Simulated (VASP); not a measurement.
# A VASP study of HoSb (r2SCAN + U): structure first, properties next

What structure and properties does r2SCAN + U give HoSb, and how near are they to the measured ones? The steps: full relaxation (r2SCAN + U), second relaxation, density, ELF and potential (r2SCAN + U), bands along the symmetry lines (r2SCAN + U), density of states (r2SCAN + U), optical spectrum (r2SCAN + U) and band structure (r2SCAN + U + SOC). Left out of this account: 1 further run (core levels: core levels are not valid at this level). The start is a cell from a database of measured crystal structures.

Program: VASP 6.6.1. Level of theory: r2SCAN, DFT+U (Ho f 7 eV), spin-polarised from a ferromagnetic start (one magnetic atom a cell); plane waves and PAW (Ho, Sb), in the first sound run; inputs show where later runs differ. Results are calculated unless marked as measured.

**Measured values to reproduce.**

“Observation of gapped state in rare-earth monopnictide HoSb” (2020, pmc:7395779) reports for HoSb, rock salt, by single-crystal X-ray diffraction (Sn-flux-grown single crystal): lattice constant a (cubic lattice parameter a) 6.13 ± 0.01 Å [measurement temperature not stated].

Report form: the programs' logs are mostly left out.

**1. The structure**

Before any relaxation, the start is as follows. It takes space group Fm-3m (No. 225, cubic). The conventional cell has a = 6.130 Å, b = 6.130 Å, c = 6.130 Å, α = 90.00°, β = 90.00°, γ = 90.00°. Nearest to Ho lie 6 Sb at 3.06 Å. Nearest to Sb lie 6 Ho at 3.06 Å. Farther neighbours are not listed.

Coordinates:

```cif
data_structure
_symmetry_space_group_name_H-M 'P 1'
_symmetry_Int_Tables_number 1
_cell_length_a 4.3346
_cell_length_b 4.3346
_cell_length_c 4.3346
_cell_angle_alpha 60.000
_cell_angle_beta 60.000
_cell_angle_gamma 60.000
_cell_volume 57.59
loop_
_atom_site_label
_atom_site_type_symbol
_atom_site_fract_x
_atom_site_fract_y
_atom_site_fract_z
_atom_site_occupancy
Ho1 Ho 0.00000 0.00000 0.00000 1
Sb2 Sb 0.50000 0.50000 0.50000 1
```

**2. Full relaxation (r2SCAN + U)**

The start need not lie at this functional's minimum. ISIF = 3 frees volume, shape and positions, and EDIFFG sets the threshold on forces and stress at which the search stops. r2SCAN adds the kinetic-energy density, costs more than a GGA and is run with LASPH. A Hubbard U penalises fractional filling of the localised shell, which semilocal functionals favour.

Input file INCAR:

```
SYSTEM = HoSb
PREC = Accurate
ENCUT = 450
EDIFF = 1E-06
NELM = 150
ISMEAR = 0
SIGMA = 0.05
LREAL = .FALSE.
ALGO = Normal
METAGGA = R2SCAN
LASPH = .TRUE.
NBANDS = 20
ISPIN = 2
MAGMOM = 4 0
LDAU = .TRUE.
LDAUTYPE = 2
LDAUL = 3 -1
LDAUU = 7 0
LDAUJ = 0 0
LDAUPRINT = 1
LMAXMIX = 6
AMIX = 0.2
BMIX = 1E-04
AMIX_MAG = 0.8
BMIX_MAG = 1E-04
LORBIT = 11
LWAVE = .FALSE.
LCHARG = .FALSE.
KPAR = 2
IBRION = 2
NSW = 60
ISIF = 3
EDIFFG = -0.01
```

Input file POSCAR:

```
HoSb
1.0
    0.0000000000      3.0650000000      3.0650000000
    3.0650000000      0.0000000000      3.0650000000
    3.0650000000      3.0650000000      0.0000000000
Ho Sb
1 1
Direct
    0.0000000000      0.0000000000      0.0000000000
    0.5000000000      0.5000000000      0.5000000000
```

Input file KPOINTS:

```
Automatic mesh
0
Gamma
6 6 6
0 0 0
```

Potentials, in the order of the species: Ho and Sb (PBE family, release 64).

Command:

```console
> mpirun -np 2 vasp_std
```

The job ended after 8.9 min (2 MPI ranks of AMD EPYC 7R43, shared host; peak memory 0.4 GiB; 18 min of CPU time).

The cell holds one magnetic atom, so no antiferromagnetic order fits into it. Experiment finds antiferromagnetic order in this phase (below 5.7 K, arxiv:2008.06962), so this ferromagnetic run describes another state. The k-mesh is coarse for a metal. DFT+U on an f shell has many metastable occupations, and no search among them was made. The PAW data sets were made with PBE, which is usual practice but a small mismatch for other functionals. The run keeps the 48 symmetry operations of its start, so it cannot find a distortion of lower symmetry.

Step by step:

```csv
step,energy less that of the first step (eV),largest force (eV/Å),pressure (GPa),volume (Å³)
1,0.0000,0.0000,1.73,57.59
2,-0.0046,0.0000,-1.27,60.21
3,-0.0087,0.0000,-0.04,59.17
```

```csv
"conventional cell, symmetrised",before,after,change
a (Å),6.130,6.186,+0.9 %
b (Å),6.130,6.186,+0.9 %
c (Å),6.130,6.186,+0.9 %
volume (Å³/atom),28.79,29.58,+2.7 %
```

Final coordinates:

```xyz
2
Lattice="0.0000 3.0928 3.0928 3.0928 0.0000 3.0928 3.0928 3.0928 0.0000" Properties=species:S:1:pos:R:3 pbc="T T T"
Ho    0.0000    0.0000    0.0000
Sb    3.0928    3.0928    3.0928
```

Numbers from this step:

| Property | Result |
| --- | --- |
| electrons | 26 |
| bands | 20 |
| irreducible k-points | 16 |
| symmetry operations | 48 |
| free energy (TOTEN) | -65.2167 eV |
| energy at zero smearing | -65.2166 eV |
| Fermi energy | 4.682 eV |
| pressure | -0.04092 GPa |
| moment of the cell, from the last line of the log | 4.004 μB |
| metallic | yes |
| SCF cycles over all ionic steps | 58 |

Spin moment in the PAW sphere by atom:

```csv
atom,spin moment in the PAW sphere (μB)
Ho1,3.97
Sb2,-0.04
```

It ends with forces that vanish by symmetry and a pressure of -0.04 GPa. The volume lies +2.7 % from that of the database's start.

**3. Second relaxation**

A relaxation keeps the plane waves of the cell it began with, so it is repeated from the new cell, on a basis made for it.

INCAR is that of step 2.

Input file POSCAR:

```
HoSb
1.0
    0.0000000000      3.0927939338      3.0927939338
    3.0927939338      0.0000000000      3.0927939338
    3.0927939338      3.0927939338      0.0000000000
Ho Sb
1 1
Direct
    0.0000000000      0.0000000000      0.0000000000
    0.5000000000      0.5000000000      0.5000000000
```

KPOINTS is that of step 2.

Command:

```console
> mpirun -np 2 vasp_std
```

Elapsed: 8.1 min, on 2 MPI ranks; peak memory 0.39 GiB; 16 min of CPU time.

Little changed from the start: no atom moved by 0.005 Å and no cell edge by 0.1 %.

Numbers from this step:

```yaml
free_energy_toten: -65.2191 eV
energy_at_zero_smearing: -65.2190 eV
fermi_energy: 4.685 eV
pressure: 0.01743 GPa
scf_cycles_over_all_ionic_steps: 48
```

It ends with forces that vanish by symmetry and a pressure of 0.02 GPa. The volume moved by only 0.06 %, so the volume is settled.

**4. Density, ELF and potential (r2SCAN + U)**

The relaxed cell gets a fresh self-consistent run, on a basis set for its own volume, to fix the density and to check the remaining stress.

Edit INCAR of step 3 so:

```diff
@@ -27,7 +27,5 @@
 LWAVE = .FALSE.
-LCHARG = .FALSE.
-KPAR = 2
-IBRION = 2
-NSW = 60
-ISIF = 3
-EDIFFG = -0.01
+LCHARG = .TRUE.
+ISIF = 2
+LELF = .TRUE.
+LVHAR = .TRUE.
```

Input file POSCAR:

```
HoSb
1.0
    0.0000000000      3.0921391019      3.0921391019
    3.0921391019      0.0000000000      3.0921391019
    3.0921391019      3.0921391019      0.0000000000
Ho Sb
1 1
Direct
    0.0000000000      0.0000000000      0.0000000000
    0.5000000000      0.5000000000      0.5000000000
```

KPOINTS is that of step 3.

Command:

```console
> mpirun -np 2 vasp_std
```

Wall time 5.3 min (2 MPI ranks); peak memory 0.25 GiB; 11 min of CPU time.

With spin, VASP writes an ELF for each channel.

Numbers from this step:

* SCF cycles: 31
* pressure: 0.005942 GPa

Valence electrons inside each PAW sphere by angular momentum. Sphere charges, by row:

```csv
atom,s (e),p (e),d (e),f (e),tot (e)
Ho1,2.062,5.721,0.526,9.953,18.26
Sb2,1.091,1.501,0.012,0,2.604
```

Spin density in the ac plane of the conventional cell at fractional y = 0.000, with atoms of Ho and Sb within 0.2 Å of it.

Values in e/Å³, 9 rows by 16 columns, each cell a mean:
```
3.5 1.1 0.1 0.0 0.0 0.0 0.0 0.0 0.0 0.0 0.0 0.0 0.0 0.0 0.4 2.5
0.1 0.0 0.0 0.0 0.0 0.0 0.0 0.0 0.0 0.0 0.0 0.0 0.0 0.0 0.0 0.0
0.0 0.0 0.0 0.0 0.0 0.0 0.0 0.0 0.0 0.0 0.0 0.0 0.0 0.0 0.0 0.0
0.0 0.0 0.0 0.0 0.0 0.0 0.1 1.3 1.9 0.4 0.0 0.0 0.0 0.0 0.0 0.0
0.0 0.0 0.0 0.0 0.0 0.0 1.1 4.7 6.1 2.4 0.2 0.0 0.0 0.0 0.0 0.0
0.0 0.0 0.0 0.0 0.0 0.0 0.0 0.5 0.9 0.1 0.0 0.0 0.0 0.0 0.0 0.0
0.0 0.0 0.0 0.0 0.0 0.0 0.0 0.0 0.0 0.0 0.0 0.0 0.0 0.0 0.0 0.0
0.3 0.0 0.0 0.0 0.0 0.0 0.0 0.0 0.0 0.0 0.0 0.0 0.0 0.0 0.0 0.2
5.0 1.8 0.2 0.0 0.0 0.0 0.0 0.0 0.0 0.0 0.0 0.0 0.0 0.0 0.8 3.8
```
Columns run along a (6.2 Å), rows up along c (6.2 Å), edges of the conventional cell, whose origin can differ from the input's. Atoms in or near the plane, at fractional coordinates: Ho at (0.00, 0.00), Ho at (0.50, 0.50), Sb at (0.50, 0.00), Sb at (0.00, 0.50).

Electrostatic potential energy in the ac plane of the conventional cell at fractional y = 0.000, with atoms of Ho and Sb within 0.2 Å of it. With pseudopotentials it is smooth inside the atoms' cores, unlike the true potential.

Values in eV, 9 rows by 16 columns, each cell a mean:
```
-11 -12 -11  -4  -1  -8 -42 -71 -75 -58 -19  -2  -2  -8 -12 -11
 -9  -7  -3   1   2   1  -3 -11 -13  -6   0   2   2  -1  -5  -8
 -5  -2   1   2   2   0  -3  -5  -6  -4  -1   2   2   2  -1  -4
-61 -43 -12  -1  -1  -7 -11 -12 -12 -12  -9  -3   0  -5 -29 -56
-84 -73 -29  -3  -3 -10 -12 -10 -11 -11 -12  -5  -2 -12 -57 -82
-45 -28  -7   0   0  -5 -10 -12 -12 -11  -7  -1   1  -2 -18 -40
 -3  -1   1   2   2   1  -1  -3  -3  -2   0   2   2   2   0  -2
-11  -9  -5   0   1   0  -9 -22 -26 -15  -3   1   1  -3  -8 -10
-11 -11 -12  -5  -1 -11 -51 -79 -81 -68 -25  -3  -2  -9 -12 -11
```
Columns run along a (6.2 Å; values clipped at the 3rd and 97th percentile), rows up along c (6.2 Å), edges of the conventional cell, whose origin can differ from the input's. Atoms in or near the plane, at fractional coordinates: Ho at (0.00, 0.00), Ho at (0.50, 0.50), Sb at (0.50, 0.00), Sb at (0.00, 0.50).

ELF of up spins in the ac plane of the conventional cell at fractional y = 0.000, with atoms of Ho and Sb within 0.2 Å of it. It is the smooth field of the valence electrons, not physical close to the nuclei.

Values, 9 rows by 16 columns, each cell a mean:
```
0.71 0.72 0.41 0.20 0.59 0.81 0.77 0.64 0.61 0.72 0.81 0.74 0.32 0.26 0.62 0.72
0.36 0.25 0.13 0.16 0.41 0.66 0.76 0.79 0.79 0.78 0.72 0.53 0.24 0.11 0.19 0.33
0.70 0.68 0.61 0.43 0.24 0.18 0.23 0.31 0.33 0.27 0.20 0.18 0.33 0.55 0.66 0.70
0.70 0.76 0.81 0.71 0.31 0.18 0.50 0.70 0.71 0.61 0.31 0.18 0.57 0.80 0.79 0.72
0.47 0.66 0.81 0.76 0.34 0.35 0.73 0.67 0.55 0.77 0.54 0.23 0.61 0.83 0.74 0.54
0.77 0.79 0.80 0.67 0.28 0.14 0.37 0.59 0.63 0.48 0.20 0.16 0.53 0.77 0.80 0.77
0.57 0.54 0.47 0.33 0.23 0.28 0.35 0.40 0.41 0.37 0.32 0.25 0.29 0.42 0.52 0.56
0.48 0.34 0.14 0.15 0.47 0.73 0.80 0.81 0.80 0.80 0.77 0.61 0.27 0.10 0.24 0.43
0.61 0.75 0.49 0.22 0.60 0.82 0.76 0.58 0.52 0.68 0.81 0.75 0.33 0.31 0.70 0.71
```
Columns run along a (6.2 Å), rows up along c (6.2 Å), edges of the conventional cell, whose origin can differ from the input's. Atoms in or near the plane, at fractional coordinates: Ho at (0.00, 0.00), Ho at (0.50, 0.50), Sb at (0.50, 0.00), Sb at (0.00, 0.50).

In this run the pressure is 0.01 GPa, small enough to go on.

**5. Bands along the symmetry lines (r2SCAN + U)**

This step: r2SCAN, DFT+U (Ho f 7 eV), spin-polarised from a ferromagnetic start; plane waves and PAW (Ho, Sb) (VASP 6.6.1).

Levels along the symmetry lines show where the bands peak and cross; KPOINTS_OPT computes them in the converged potential.

Edit INCAR of step 4 so:

```diff
@@ -11,5 +11,5 @@
 LASPH = .TRUE.
-NBANDS = 20
+NBANDS = 26
 ISPIN = 2
-MAGMOM = 4 0
+MAGMOM = 3.968 -0.041
 LDAU = .TRUE.
@@ -27,5 +27,3 @@
 LWAVE = .FALSE.
-LCHARG = .TRUE.
-ISIF = 2
-LELF = .TRUE.
-LVHAR = .TRUE.
+LCHARG = .FALSE.
+KPAR = 2
```

POSCAR is that of step 4.

KPOINTS is that of step 4.

Input file KPOINTS_OPT:

```
Line mode
16
Line-mode
Reciprocal
  0.00000000   0.00000000   0.00000000 GAMMA
  0.50000000   0.00000000   0.50000000 X

  0.50000000   0.00000000   0.50000000 X
  0.50000000   0.25000000   0.75000000 W

  0.50000000   0.25000000   0.75000000 W
  0.37500000   0.37500000   0.75000000 K

  0.37500000   0.37500000   0.75000000 K
  0.00000000   0.00000000   0.00000000 GAMMA

  0.00000000   0.00000000   0.00000000 GAMMA
  0.50000000   0.50000000   0.50000000 L

  0.50000000   0.50000000   0.50000000 L
  0.62500000   0.25000000   0.62500000 U

  0.62500000   0.25000000   0.62500000 U
  0.50000000   0.25000000   0.75000000 W

  0.50000000   0.25000000   0.75000000 W
  0.50000000   0.50000000   0.50000000 L

  0.50000000   0.50000000   0.50000000 L
  0.37500000   0.37500000   0.75000000 K

  0.62500000   0.25000000   0.62500000 U
  0.50000000   0.00000000   0.50000000 X
```

Command:

```console
> mpirun -np 2 vasp_std
```

Wall time 24 min (2 MPI ranks); peak memory 0.39 GiB; 47 min of CPU time.

Spin-orbit coupling is off here; with elements this heavy it splits and shifts levels by tenths of an eV or more.

Numbers from this step:

| Quantity | Value |
| --- | --- |
| SCF cycles | 30 |
| bands | 26 |
| pressure | 0.04589 GPa |

Spin up. The electronic bands at the labelled points (eV, zero at the Fermi level; # counts the bands kept):

```csv
point,#4,#5,#6,#7,#8,#9,#10,#11
Γ,-8.70,0.81,0.81,0.81,1.35,1.35,1.35,1.82
0.47 of the way,-8.70,-2.57,-0.48,-0.48,0.48,2.18,3.58,3.58
X,-8.71,-3.04,-0.77,-0.77,-0.25,2.71,2.74,4.09
0.47 of the way,-8.71,-2.93,-1.68,-1.67,0.95,2.75,3.84,3.85
W,-8.71,-2.51,-2.51,-2.46,2.69,2.69,2.79,4.10
0.47 of the way,-8.71,-2.74,-2.71,-1.86,1.80,3.16,3.30,4.10
K,-8.71,-2.85,-2.80,-1.43,1.25,3.61,3.65,4.08
0.53 of the way,-8.70,-2.68,-1.39,-1.26,1.98,2.61,3.03,3.19
Γ,-8.70,0.81,0.81,0.81,1.35,1.35,1.35,1.82
0.47 of the way,-8.70,-2.19,-1.00,-1.00,2.05,2.05,2.11,4.47
L,-8.59,-4.50,-1.91,-1.91,3.33,3.33,3.51,3.86
0.53 of the way,-8.65,-3.96,-2.24,-1.75,2.37,3.30,3.34,4.93
U,-8.71,-2.85,-2.80,-1.43,1.25,3.61,3.65,4.08
0.47 of the way,-8.71,-2.76,-2.73,-1.77,1.69,3.24,3.37,4.10
W,-8.71,-2.51,-2.51,-2.46,2.69,2.69,2.79,4.10
0.47 of the way,-8.66,-3.80,-2.26,-1.81,2.55,2.75,3.59,4.87
L,-8.59,-4.50,-1.91,-1.91,3.33,3.33,3.51,3.86
0.53 of the way,-8.65,-3.96,-2.24,-1.75,2.37,3.30,3.34,4.93
K,-8.71,-2.85,-2.80,-1.43,1.25,3.61,3.65,4.08
jump to U,-8.71,-2.85,-2.80,-1.43,1.25,3.61,3.65,4.08
0.47 of the way,-8.71,-2.97,-1.81,-1.03,0.47,3.22,3.23,3.95
X,-8.71,-3.04,-0.77,-0.77,-0.25,2.71,2.74,4.09
```

Of the projections kept (Ho, Sb), the largest for each band there; the rest of the weight can lie on other orbitals:

```csv
point,#4,#5,#6,#7,#8,#9,#10,#11
Γ,Ho 1.00,Sb 0.91,Sb 0.91,Sb 0.91,Ho 0.93,Ho 0.93,Ho 0.93,Ho 0.92
X,Ho 1.00,Sb 0.77,Sb 0.84,Sb 0.84,Ho 0.91,Ho 0.93,Ho 0.79,Ho 1.00
W,Ho 1.00,Sb 0.72,Sb 0.72,Sb 0.65,Ho 0.81,Ho 0.81,Ho 0.89,Ho 1.00
K,Ho 1.00,Sb 0.67,Sb 0.74,Sb 0.67,Ho 0.83,Ho 0.99,Ho 0.84,Ho 0.93
Γ,Ho 1.00,Sb 0.91,Sb 0.91,Sb 0.91,Ho 0.93,Ho 0.93,Ho 0.93,Ho 0.92
L,Sb 0.87,Sb 0.67,Sb 0.58,Sb 0.58,Ho 0.99,Ho 0.99,Ho 0.95,Sb 0.68
```

Spin down. Electronic bands along the path, in eV, zero at the Fermi level; # counts the bands kept:

```csv
point,#4,#5,#6,#7,#8,#9,#10,#11
Γ,-6.89,0.52,0.53,0.53,1.66,1.66,1.66,2.34
0.47 of the way,-6.90,-2.49,-0.48,-0.48,0.72,2.73,2.82,2.83
X,-6.91,-2.93,-0.75,-0.75,-0.04,2.86,2.95,2.95
0.47 of the way,-6.91,-2.82,-1.58,-1.58,1.11,2.84,2.89,2.96
W,-6.91,-2.41,-2.41,-2.33,2.63,2.63,2.88,3.27
0.47 of the way,-6.91,-2.62,-2.61,-1.75,2.01,2.79,2.89,2.95
K,-6.91,-2.74,-2.69,-1.32,1.48,2.82,2.89,2.90
0.53 of the way,-6.90,-2.62,-1.27,-1.19,2.33,2.46,2.77,2.88
Γ,-6.89,0.52,0.53,0.53,1.66,1.66,1.66,2.34
0.47 of the way,-6.89,-2.16,-0.91,-0.91,2.11,2.41,2.41,2.86
L,-6.89,-4.39,-1.78,-1.78,2.62,2.88,2.88,3.85
0.53 of the way,-6.90,-3.85,-2.12,-1.62,2.50,2.83,2.88,3.02
U,-6.91,-2.74,-2.69,-1.32,1.48,2.83,2.89,2.90
0.47 of the way,-6.91,-2.65,-2.63,-1.66,1.90,2.80,2.89,2.93
W,-6.91,-2.41,-2.41,-2.33,2.63,2.63,2.88,3.27
0.47 of the way,-6.90,-3.68,-2.15,-1.68,2.62,2.76,2.88,3.03
L,-6.89,-4.39,-1.78,-1.78,2.62,2.88,2.88,3.85
0.53 of the way,-6.90,-3.85,-2.12,-1.62,2.50,2.82,2.89,3.03
K,-6.91,-2.74,-2.69,-1.32,1.48,2.82,2.89,2.90
jump to U,-6.91,-2.74,-2.69,-1.32,1.48,2.83,2.89,2.90
0.47 of the way,-6.91,-2.86,-1.71,-0.97,0.67,2.85,2.90,2.91
X,-6.91,-2.93,-0.75,-0.75,-0.04,2.86,2.95,2.95
```

Of the projections kept (Ho, Sb), the largest for each band there; the rest of the weight can lie on other orbitals:

```csv
point,#4,#5,#6,#7,#8,#9,#10,#11
Γ,Ho 1.00,Sb 0.74,Sb 0.74,Sb 0.74,Ho 0.92,Ho 0.92,Ho 0.92,Ho 0.90
X,Ho 1.00,Sb 0.78,Sb 0.83,Sb 0.83,Ho 0.90,Ho 1.00,Ho 1.00,Ho 1.00
W,Ho 1.00,Sb 0.74,Sb 0.74,Sb 0.69,Ho 0.94,Ho 0.94,Ho 1.00,Ho 0.92
K,Ho 1.00,Sb 0.70,Sb 0.76,Sb 0.71,Ho 0.82,Ho 1.00,Ho 1.00,Ho 1.00
Γ,Ho 1.00,Sb 0.74,Sb 0.74,Sb 0.74,Ho 0.92,Ho 0.92,Ho 0.92,Ho 0.90
L,Ho 1.00,Sb 0.71,Sb 0.62,Sb 0.62,Ho 0.98,Ho 1.00,Ho 1.00,Ho 0.98
```

There is no gap at this level.

**6. Density of states (r2SCAN + U)**

A density of states needs more k-points than a total energy; ISMEAR = -5 takes tetrahedra, and LORBIT projects the states on the PAW spheres. The mesh is finer than in the run before.

Edit INCAR of step 5 so:

```diff
@@ -5,3 +5,3 @@
 NELM = 150
-ISMEAR = 0
+ISMEAR = -5
 SIGMA = 0.05
@@ -29 +29,2 @@
 KPAR = 2
+NEDOS = 2001
```

POSCAR is that of step 5.

Input file KPOINTS:

```
Automatic mesh
0
Gamma
8 8 8
0 0 0
```

Command:

```console
> mpirun -np 2 vasp_std
```

The job ended after 14 min (2 MPI ranks; peak memory 0.44 GiB; 28 min of CPU time).

Flat bands give spikes narrower than the energy grid here, so the curve is not tabled. With tetrahedra the forces and stress of a metal are not exact derivatives of the energy.

Numbers from this step:

* SCF cycles: 33
* irreducible k-points: 29
* free energy (TOTEN): -65.2197 eV
* Fermi energy: 4.864 eV
* pressure: 0.06474 GPa
* moment of the cell, from the last line of the log: 4.003 μB
* DOS at the Fermi level: 0.1171 states/eV/cell

The finer mesh and the other smearing move the Fermi level by +0.18 eV from the 6×6×6 run, one measure of the sampling error in the zero of the bands above.

**7. Optical spectrum (r2SCAN + U)**

LOPTICS sums transitions from filled to empty bands. NBANDS is raised for it.

Edit INCAR of step 6 so:

```diff
@@ -5,3 +5,3 @@
 NELM = 150
-ISMEAR = -5
+ISMEAR = 0
 SIGMA = 0.05
@@ -11,3 +11,3 @@
 LASPH = .TRUE.
-NBANDS = 26
+NBANDS = 29
 ISPIN = 2
@@ -29,2 +29,4 @@
 KPAR = 2
-NEDOS = 2001
+LOPTICS = .TRUE.
+NEDOS = 1500
+CSHIFT = 0.1
```

POSCAR is that of step 6.

KPOINTS is that of step 6.

Command:

```console
> mpirun -np 2 vasp_std
```

Wall time 11 min (2 MPI ranks); peak memory 0.59 GiB.

These are independent-particle spectra without excitons or local fields, and fine structure depends on the mesh and on CSHIFT. The intraband (Drude) part is not in this spectrum.

This step gave:

| Quantity | Value |
| --- | --- |
| SCF cycles | 26 |
| bands | 29 |
| free energy (TOTEN) | -65.2219 eV |
| energy at zero smearing | -65.2217 eV |
| Fermi energy | 4.719 eV |
| pressure | -0.5090 GPa |
| moment of the cell, from the last line of the log | 4.001 μB |

[end of part 1 of 2]

[Lines on the potential files, build, host, timing and source positions are cut from VASP's logs without a mark.]

[Logs are printed without paths, hosts, clocks, repeated set-up lines and the standing remarks that a program may print on its own settings, such as how far it seeks lower states.]

[Hosts, paths, dates, database ids (printed as entryN), source tags and the programs' standing remarks are cut or masked in the printed files.]

[A measured line is paired with the nearest computed mode of its activity, which favours agreement.]

[In band tables of VASP the shares of atoms and orbitals are scaled to a sum of 1 inside the atoms' spheres.]
